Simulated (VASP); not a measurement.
# Si (P6/mmm) in VASP: further runs

The runs below take Si through single point, with r2SCAN.

Program: VASP 6.6.1. These are calculated values, not measurements. Logs are shortened: lines on timing, memory, paths and dates and some standing lists are left out, and cuts for length are marked.

### 1 The cell of the first run

Symmetry: P6/mmm, No. 191, hexagonal system. The conventional cell has a = 2.621 Å, b = 2.621 Å, c = 2.405 Å, α = 90.00°, β = 90.00°, γ = 120.00°. Within 3.2 Å of Si (site symmetry 6/mmm) lie 8 Si at 2.40 to 2.62 Å.

### 2 Single point, r2SCAN (strain +0.000 along x and y, -0.025 along z)

POSCAR

```
Si
1.0
    2.6205428149      0.0000000000      0.0000000000
   -1.3102714075      2.2694566494      0.0000000000
    0.0000000000      0.0000000000      2.4046955302
Si
1
Direct
    0.0000000000      0.0000000000      0.0000000000
```

INCAR.step1

```
SYSTEM = Si
ALGO = Normal
EDIFF = 1E-4
ENCUT = 520
GGA = PE
ISMEAR = 0
LASPH = .TRUE.
LCHARG = .FALSE.
LREAL = .FALSE.
LWAVE = .TRUE.
NBANDS = 8
NELM = 80
PREC = Accurate
SIGMA = 0.15
```

INCAR.step2

```
SYSTEM = Si
ALGO = Normal
EDIFF = 1E-7
ENCUT = 520
ISIF = 2
ISMEAR = 0
ISTART = 1
LASPH = .TRUE.
LCHARG = .FALSE.
LMIXTAU = .TRUE.
LREAL = .FALSE.
LWAVE = .FALSE.
METAGGA = R2SCAN
NBANDS = 8
NELM = 80
PREC = Accurate
SIGMA = 0.15
```

KPOINTS

```
k-points
0
G
  24 24 20
  0 0 0
```

Potentials or basis: VASP PAW PBE potentials, release 64 (Si).

Launch:

```bash
$ cat potpaw_PBE.64/Si/POTCAR > POTCAR
$ cp INCAR.step1 INCAR
$ mpirun -np 1 vasp_std > vasp.out
$ cp INCAR.step2 INCAR
$ mpirun -np 1 vasp_std > vasp.out
```

OUTCAR:

```text
SYSTEM = Si
   EDIFF = 1E-7
   ENCUT = 520
   ISIF = 2
   ISMEAR = 0
   ISTART = 1
   LASPH = .TRUE.
   LREAL = .FALSE.
   METAGGA = R2SCAN
   NELM = 80
   PREC = Accurate

 ion  position               nearest neighbor table
   1  0.000  0.000  0.000-

  LATTYP: Found a hexagonal cell.
 ALAT       =     2.6205428149
 C/A-ratio  =     0.9176326052

  Lattice vectors:

 A1 = (   2.6205428149,   0.0000000000,   0.0000000000)
 A2 = (  -1.3102714075,   2.2694566494,   0.0000000000)
 A3 = (   0.0000000000,   0.0000000000,   2.4046955302)

Analysis of symmetry for initial positions (statically):
=====================================================================
 Subroutine PRICEL returns:
 Original cell was already a primitive cell.

 Routine SETGRP: Setting up the symmetry group for a
 hexagonal supercell.

 Subroutine GETGRP returns: Found 24 space group operations
 (whereof 24 operations were pure point group operations)
 out of a pool of 24 trial point group operations.

The static configuration has the point symmetry D_6h.

Analysis of symmetry for dynamics (positions and initial velocities):
=====================================================================
 Subroutine PRICEL returns:
 Original cell was already a primitive cell.

 Routine SETGRP: Setting up the symmetry group for a
 hexagonal supercell.

 Subroutine GETGRP returns: Found 24 space group operations
 (whereof 24 operations were pure point group operations)
 out of a pool of 24 trial point group operations.

The dynamic configuration has the point symmetry D_6h.

 Subroutine INISYM returns: Found 24 space group operations
 (whereof 24 operations are pure point group operations),
 and found     1 'primitive' translations

----------------------------------------------------------------------------------------

                                     Primitive cell

  volume of cell :      14.3012

  direct lattice vectors                    reciprocal lattice vectors
     2.620542815  0.000000000  0.000000000     0.381600329  0.220317053  0.000000000
    -1.310271407  2.269456649  0.000000000     0.000000000  0.440634105  0.000000000
     0.000000000  0.000000000  2.404695530     0.000000000  0.000000000  0.415853062

  length of vectors
     2.620542815  2.620542815  2.404695530     0.440634105  0.440634105  0.415853062

  position of ions in fractional coordinates (direct lattice)
     0.000000000  0.000000000  0.000000000

  ion indices of the primitive-cell ions
   primitive index   ion index
                 1           1

----------------------------------------------------------------------------------------

 KPOINTS: k-points

Automatic generation of k-mesh.
 Grid dimensions read from file:
 generate k-points for:   24   24   20

 Generating k-lattice:

  Cartesian coordinates                     Fractional coordinates (reciprocal lattice)
     0.015900014  0.009179877  0.000000000     0.041666667  0.000000000  0.000000000
     0.000000000  0.018359754  0.000000000     0.000000000  0.041666667  0.000000000
     0.000000000  0.000000000  0.020792653     0.000000000  0.000000000  0.050000000

  Length of vectors
     0.018359754  0.018359754  0.020792653

  Shift w.r.t. Gamma in fractional coordinates (k-lattice)
     0.000000000  0.000000000  0.000000000

 Subroutine IBZKPT returns following result:
 ===========================================

 Found    671 irreducible k-points:

 Following reciprocal coordinates:
            Coordinates               Weight
  0.000000  0.000000  0.000000      1.000000
  0.041667 -0.000000  0.000000      6.000000
  0.083333  0.000000  0.000000      6.000000
  0.125000  0.000000  0.000000      6.000000
  0.166667 -0.000000  0.000000      6.000000
  0.208333 -0.000000  0.000000      6.000000
[... 16 lines left out ...]
  0.416667  0.041667  0.000000     12.000000
  0.458333  0.041667  0.000000     12.000000
 [... further k-points ...]
   k-points           NKPTS =    671   k-points in BZ     NKDIM =    671   number of bands    NBANDS=      8
   number of dos      NEDOS =    301   number of ions     NIONS =      1
   total plane-waves  NPLWV =   7200
   dimension x,y,z NGX =    20 NGY =   20 NGZ =   18
   dimension x,y,z NGXF=    40 NGYF=   40 NGZF=   36
   ions per type =               1
   NGX,Y,Z   is equivalent  to a cutoff of  12.69, 12.69, 12.44 a.u.
   NGXF,Y,Z  is equivalent  to a cutoff of  25.38, 25.38, 24.89 a.u.
 SYSTEM =  Si
   PREC   = accura    normal or accurate (medium, high low for compatibility)
   ISTART =      1    job   : 0-new  1-cont  2-samecut
   ICHARG =      0    charge: 1-file 2-atom 10-const
   ISPIN  =      1    spin polarized calculation?
   LNONCOLLINEAR =      F non collinear calculations
   LSORBIT =      F    spin-orbit coupling
   LASPH  =      T    aspherical Exc in radial PAW
   ENCUT  =  520.0 eV  38.22 Ry    6.18 a.u.   4.87  4.87  4.47*2*pi/ulx,y,z
   NELM   =     80;   NELMIN=  2; NELMDL=  0     # of ELM steps
   EDIFF  = 0.1E-06   stopping-criterion for ELM
   LREAL  =      F    real-space projection
   EDIFFG = 0.1E-05   stopping-criterion for IOM
   NSW    =      0    number of steps for IOM
   IBRION =     -1    ionic relax: 0-MD 1-quasi-New 2-CG
   NFREE  =      0    steps in history (QN), initial steepest desc. (CG)
   ISIF   =      2    stress and relaxation
   ISYM   =      2    0-nonsym 1-usesym 2-fastsym
   POTIM  = 0.5000    time-step for ionic-motion
   TEBEG  =    0.0;   TEEND  =   0.0 temperature during run
   PSTRESS=    0.0 pullay stress
   NELECT =       4.0000    total number of electrons
   NUPDOWN=      -1.0000    fix difference up-down
   EMIN   =  10.00;   EMAX   =-10.00  energy-range for DOS
   EFERMI =   0.00;   METHOD = LEGACY
   ISMEAR =     0;   SIGMA  =   0.15  broadening in eV -4-tet -1-fermi 0-gaus
   EFERMI_NEDOS =   21; number of points for ismear=-14 and -15
   IALGO  =     38    algorithm
   IMIX   =      4    mixing-type and parameters
     AMIX     =   0.40;   BMIX     =  1.00
     AMIX_MAG =   1.60;   BMIX_MAG =  1.00
  volume/ion in A,a.u.               =      14.30        96.51
  Fermi-wavevector in a.u.,A,eV,Ry     =   1.070624  2.023186 15.595492  1.146236
  Thomas-Fermi vector in A             =   2.206340
   LORBIT       =      0    0 simple, 1 ext, 2 COOP (PROOUT), +10 PAW based schemes
   METAGGA = R2SCAN    functional components
   LHFCALC =     F    Hartree Fock is set to
   AEXX    =    0.0000 exact exchange contribution
   IVDW    =     0    specifies the selected vdW correction
   LEPSILON=     F    determine dielectric tensor
   LRPA    =     F    only Hartree local field effects (RPA)
 non-spin polarized calculation
 Gauss-broadening in eV      SIGMA  =   0.15
  energy-cutoff  :      520.00
  volume of cell :       14.30
 maximum number of plane-waves:       399
 NGX is ok and might be reduce to    20
   NGX =  9   NGY =  9   NGZ =  9

 number of electron       4.0000000 magnetization

 Free energy of the ion-electron system (eV)
  ---------------------------------------------------
  ext. energy  EPLUGINS =         0.00000000
  ---------------------------------------------------
  free energy    TOTEN  =        -8.31381319 eV

  energy without entropy =       -8.30967704  energy(sigma->0) =       -8.31174511

 E-fermi :  10.0860     XC(G=0): -11.7831

 val. band max:       10.0775149542   @ k =   0.4167   0.1667   0.1000
 cond. band min:      10.0874953358   @ k =   0.2083   0.2083   0.1000
 fundamental gap:      0.0099803816
 Fermi energy:        10.0860475284

 k-point     1 :       0.0000    0.0000    0.0000
  band No.  band energies     occupation
      1      -5.1080      2.00000
      2      18.1675      0.00000
      3      19.5343      0.00000
      4      20.8808      0.00000
      5      20.8808      0.00000
      6      22.8832      0.00000
      7      22.8832      0.00000
      8      28.6165      0.00000

 k-point     2 :       0.0417   -0.0000    0.0000
  band No.  band energies     occupation
      1      -5.0565      2.00000
      2      17.9038      0.00000
      3      19.5777      0.00000
      4      20.4508      0.00000
      5      20.5436      0.00000
      6      22.9424      0.00000
      7      23.4026      0.00000
      8      29.1978      0.00000

 k-point     3 :       0.0833    0.0000    0.0000
  band No.  band energies     occupation
      1      -4.9018      2.00000
      2      17.0700      0.00000
      3      19.6728      0.00000
      4      19.7079      0.00000
      5      19.9087      0.00000
      6      23.0870      0.00000
      7      24.4487      0.00000
      8      30.6248      0.00000

 k-point     4 :       0.1250    0.0000    0.0000
  band No.  band energies     occupation
      1      -4.6444      2.00000
      2      15.7458      0.00000
      3      18.8829      0.00000
      4      19.3476      0.00000
      5      19.9245      0.00000
      6      23.3129      0.00000
      7      25.6838      0.00000
      8      32.2431      0.00000

 k-point     5 :       0.1667   -0.0000    0.0000
  band No.  band energies     occupation
      1      -4.2846      2.00000
      2      14.1703      0.00000
      3      18.1506      0.00000
      4      18.8666      0.00000
      5      20.2272      0.00000
      6      23.6368      0.00000
      7      27.0360      0.00000
      8      33.3297      0.00000
[... 177 lines left out ...]
 k-point    22 :       0.3750    0.0417    0.0000
  band No.  band energies     occupation
      1      -0.4830      2.00000
      2       5.5254      2.00000
      3      14.5558      0.00000
      4      18.0386      0.00000
      5      23.3735      0.00000
      6      27.2207      0.00000
      7      28.8823      0.00000
      8      33.2725      0.00000

 k-point    23 :       0.4167    0.0417    0.0000
  band No.  band energies     occupation
      1       0.5035      2.00000
      2       4.1773      2.00000
      3      14.3769      0.00000
      4      17.8914      0.00000
      5      24.1222      0.00000
      6      27.8375      0.00000
      7      28.0620      0.00000
      8      32.3156      0.00000

 k-point    24 :       0.4583    0.0417    0.0000
  band No.  band energies     occupation
      1       1.5175      2.00000
      2       2.9818      2.00000
      3      14.2873      0.00000
      4      17.8168      0.00000
      5      24.7372      0.00000
      6      27.0730      0.00000
      7      28.7245      0.00000
      8      31.5639      0.00000

 [... further k-points ...]

------------------------ aborting loop because EDIFF is reached ----------------------------------------

  FORCE on cell =-STRESS in cart. coord.  units (eV):
  Direction    XX          YY          ZZ          XY          YZ          ZX
  --------------------------------------------------------------------------------------
  -------------------------------------------------------------------------------------
  Total        0.2992584      0.2992584      0.9371422     -0.0000000      0.0000000      0.0000000
  in kB       33.5261509     33.5261509    104.9887679     -0.0000000      0.0000000      0.0000000
  external PRESSURE =      57.3470233 kB  Pullay stress =       0.0000000 kB

 VOLUME and BASIS-vectors are now :
 -----------------------------------------------------------------------------
  energy-cutoff  :      520.00
  volume of cell :       14.30
      direct lattice vectors                 reciprocal lattice vectors
     2.620542815  0.000000000  0.000000000     0.381600329  0.220317053  0.000000000
    -1.310271407  2.269456649  0.000000000     0.000000000  0.440634105  0.000000000
     0.000000000  0.000000000  2.404695530     0.000000000  0.000000000  0.415853062

 POSITION                                       TOTAL-FORCE (eV/Angst)
 -----------------------------------------------------------------------------------
      0.00000      0.00000      0.00000         0.000000      0.000000      0.000000
 -----------------------------------------------------------------------------------
    total drift:                               -0.000000     -0.000000      0.000000

  FREE ENERGIE OF THE ION-ELECTRON SYSTEM (eV)
  ---------------------------------------------------
  free  energy   TOTEN  =        -8.3138131869 eV

  energy  without entropy=       -8.3096770397  energy(sigma->0) =       -8.31174511
```

Run time: 3.5 min. Hardware: 1 thread of Intel Xeon Platinum 8259CL at 2.50GHz (Skylake/Cascade Lake), shared host; peak memory 0.17 GiB.

Results:

```
Free energy            : -8.3138 eV
Pressure               : 5.7 GPa
Band gap on the k mesh : zero (band 2 reaches 18.17 eV, above the bottom of band 3 at 4.99 eV)
```

Caveat: the cell differs from its parent crystal (strain +0.000 along x and y, -0.025 along z); the PAW data sets were made with another functional, which shifts forces and pressure a little.

### 3 Single point, r2SCAN (strain -0.025 along x and y, +0.025 along z)

POSCAR

```
Si
1.0
    2.5550292445      0.0000000000      0.0000000000
   -1.2775146223      2.2127202332      0.0000000000
    0.0000000000      0.0000000000      2.5280132497
Si
1
Direct
    0.0000000000      0.0000000000      0.0000000000
```

INCAR.step1

```
ALGO     = Normal         # electronic algorithm
EDIFF    = 1E-4           # SCF threshold, eV
ENCUT    = 520            # plane-wave cutoff, eV
GGA      = PE             # functional
ISMEAR   = 0              # smearing method
LASPH    = T              # aspherical terms in the spheres
LCHARG   = F              # write CHGCAR
LREAL    = F              # projectors in reciprocal space
LWAVE    = T              # write WAVECAR
NBANDS   = 8              # bands
NELM     = 100            # most SCF steps
PREC     = Accurate       # precision mode
SIGMA    = 0.15           # smearing width, eV
```

INCAR.step2

```
ALGO     = Normal         # electronic algorithm
EDIFF    = 1E-6           # SCF threshold, eV
ENCUT    = 520            # plane-wave cutoff, eV
ISIF     = 2              # what is computed and relaxed
ISMEAR   = 0              # smearing method
ISTART   = 1            
LASPH    = T              # aspherical terms in the spheres
LCHARG   = F              # write CHGCAR
LMIXTAU  = T            
LREAL    = F              # projectors in reciprocal space
LWAVE    = F              # write WAVECAR
METAGGA  = R2SCAN         # meta-GGA
NBANDS   = 8              # bands
NELM     = 100            # most SCF steps
PREC     = Accurate       # precision mode
SIGMA    = 0.15           # smearing width, eV
```

KPOINTS

```
k-points
0
Gamma
  24 24 20
```

Potentials or basis: VASP PAW PBE potentials, release 64 (Si).

Launch:

```bash
$ cat potpaw_PBE.64/Si/POTCAR > POTCAR
$ cp INCAR.step1 INCAR
$ mpirun -np 1 vasp_std > vasp.out
$ cp INCAR.step2 INCAR
$ mpirun -np 1 vasp_std > vasp.out
```

It took 3.5 min on 1 thread of Intel Xeon Platinum 8259CL at 2.50GHz (Skylake/Cascade Lake), shared host; peak memory 0.17 GiB.

It converged, with:

- Free energy: -8.2986 eV
- Pressure: 5.2 GPa
- Band gap on the k mesh: zero (band 2 reaches 17.11 eV, above the bottom of band 3 at 5.17 eV)

Stress tensor (GPa, compression positive):
```
 9.67  0.00  0.00
 0.00  9.67  0.00
 0.00  0.00 -3.80
```

Levels at points of the mesh, in eV from the Fermi level:
| k point | band 1 | band 2 | band 3 | band 4 | band 5 | band 6 | band 7 |
| --- | --- | --- | --- | --- | --- | --- | --- |
| (0.00, 0.00, 0.00) | -15.19 | 7.00 | 7.33 | 12.45 | 12.45 | 13.70 | 13.70 |
| (0.50, 0.00, 0.00) | -7.67 | -7.35 | 6.33 | 7.29 | 12.84 | 14.74 | 18.45 |
| (0.00, 0.00, 0.50) | -10.56 | -7.83 | 16.02 | 16.02 | 16.14 | 16.14 | 18.62 |
| (0.50, 0.00, 0.50) | -3.80 | -2.11 | -1.98 | 1.64 | 9.85 | 13.50 | 13.92 |

Caveat: the cell differs from its parent crystal (strain -0.025 along x and y, +0.025 along z); the PAW data sets were made with another functional, which shifts forces and pressure a little.
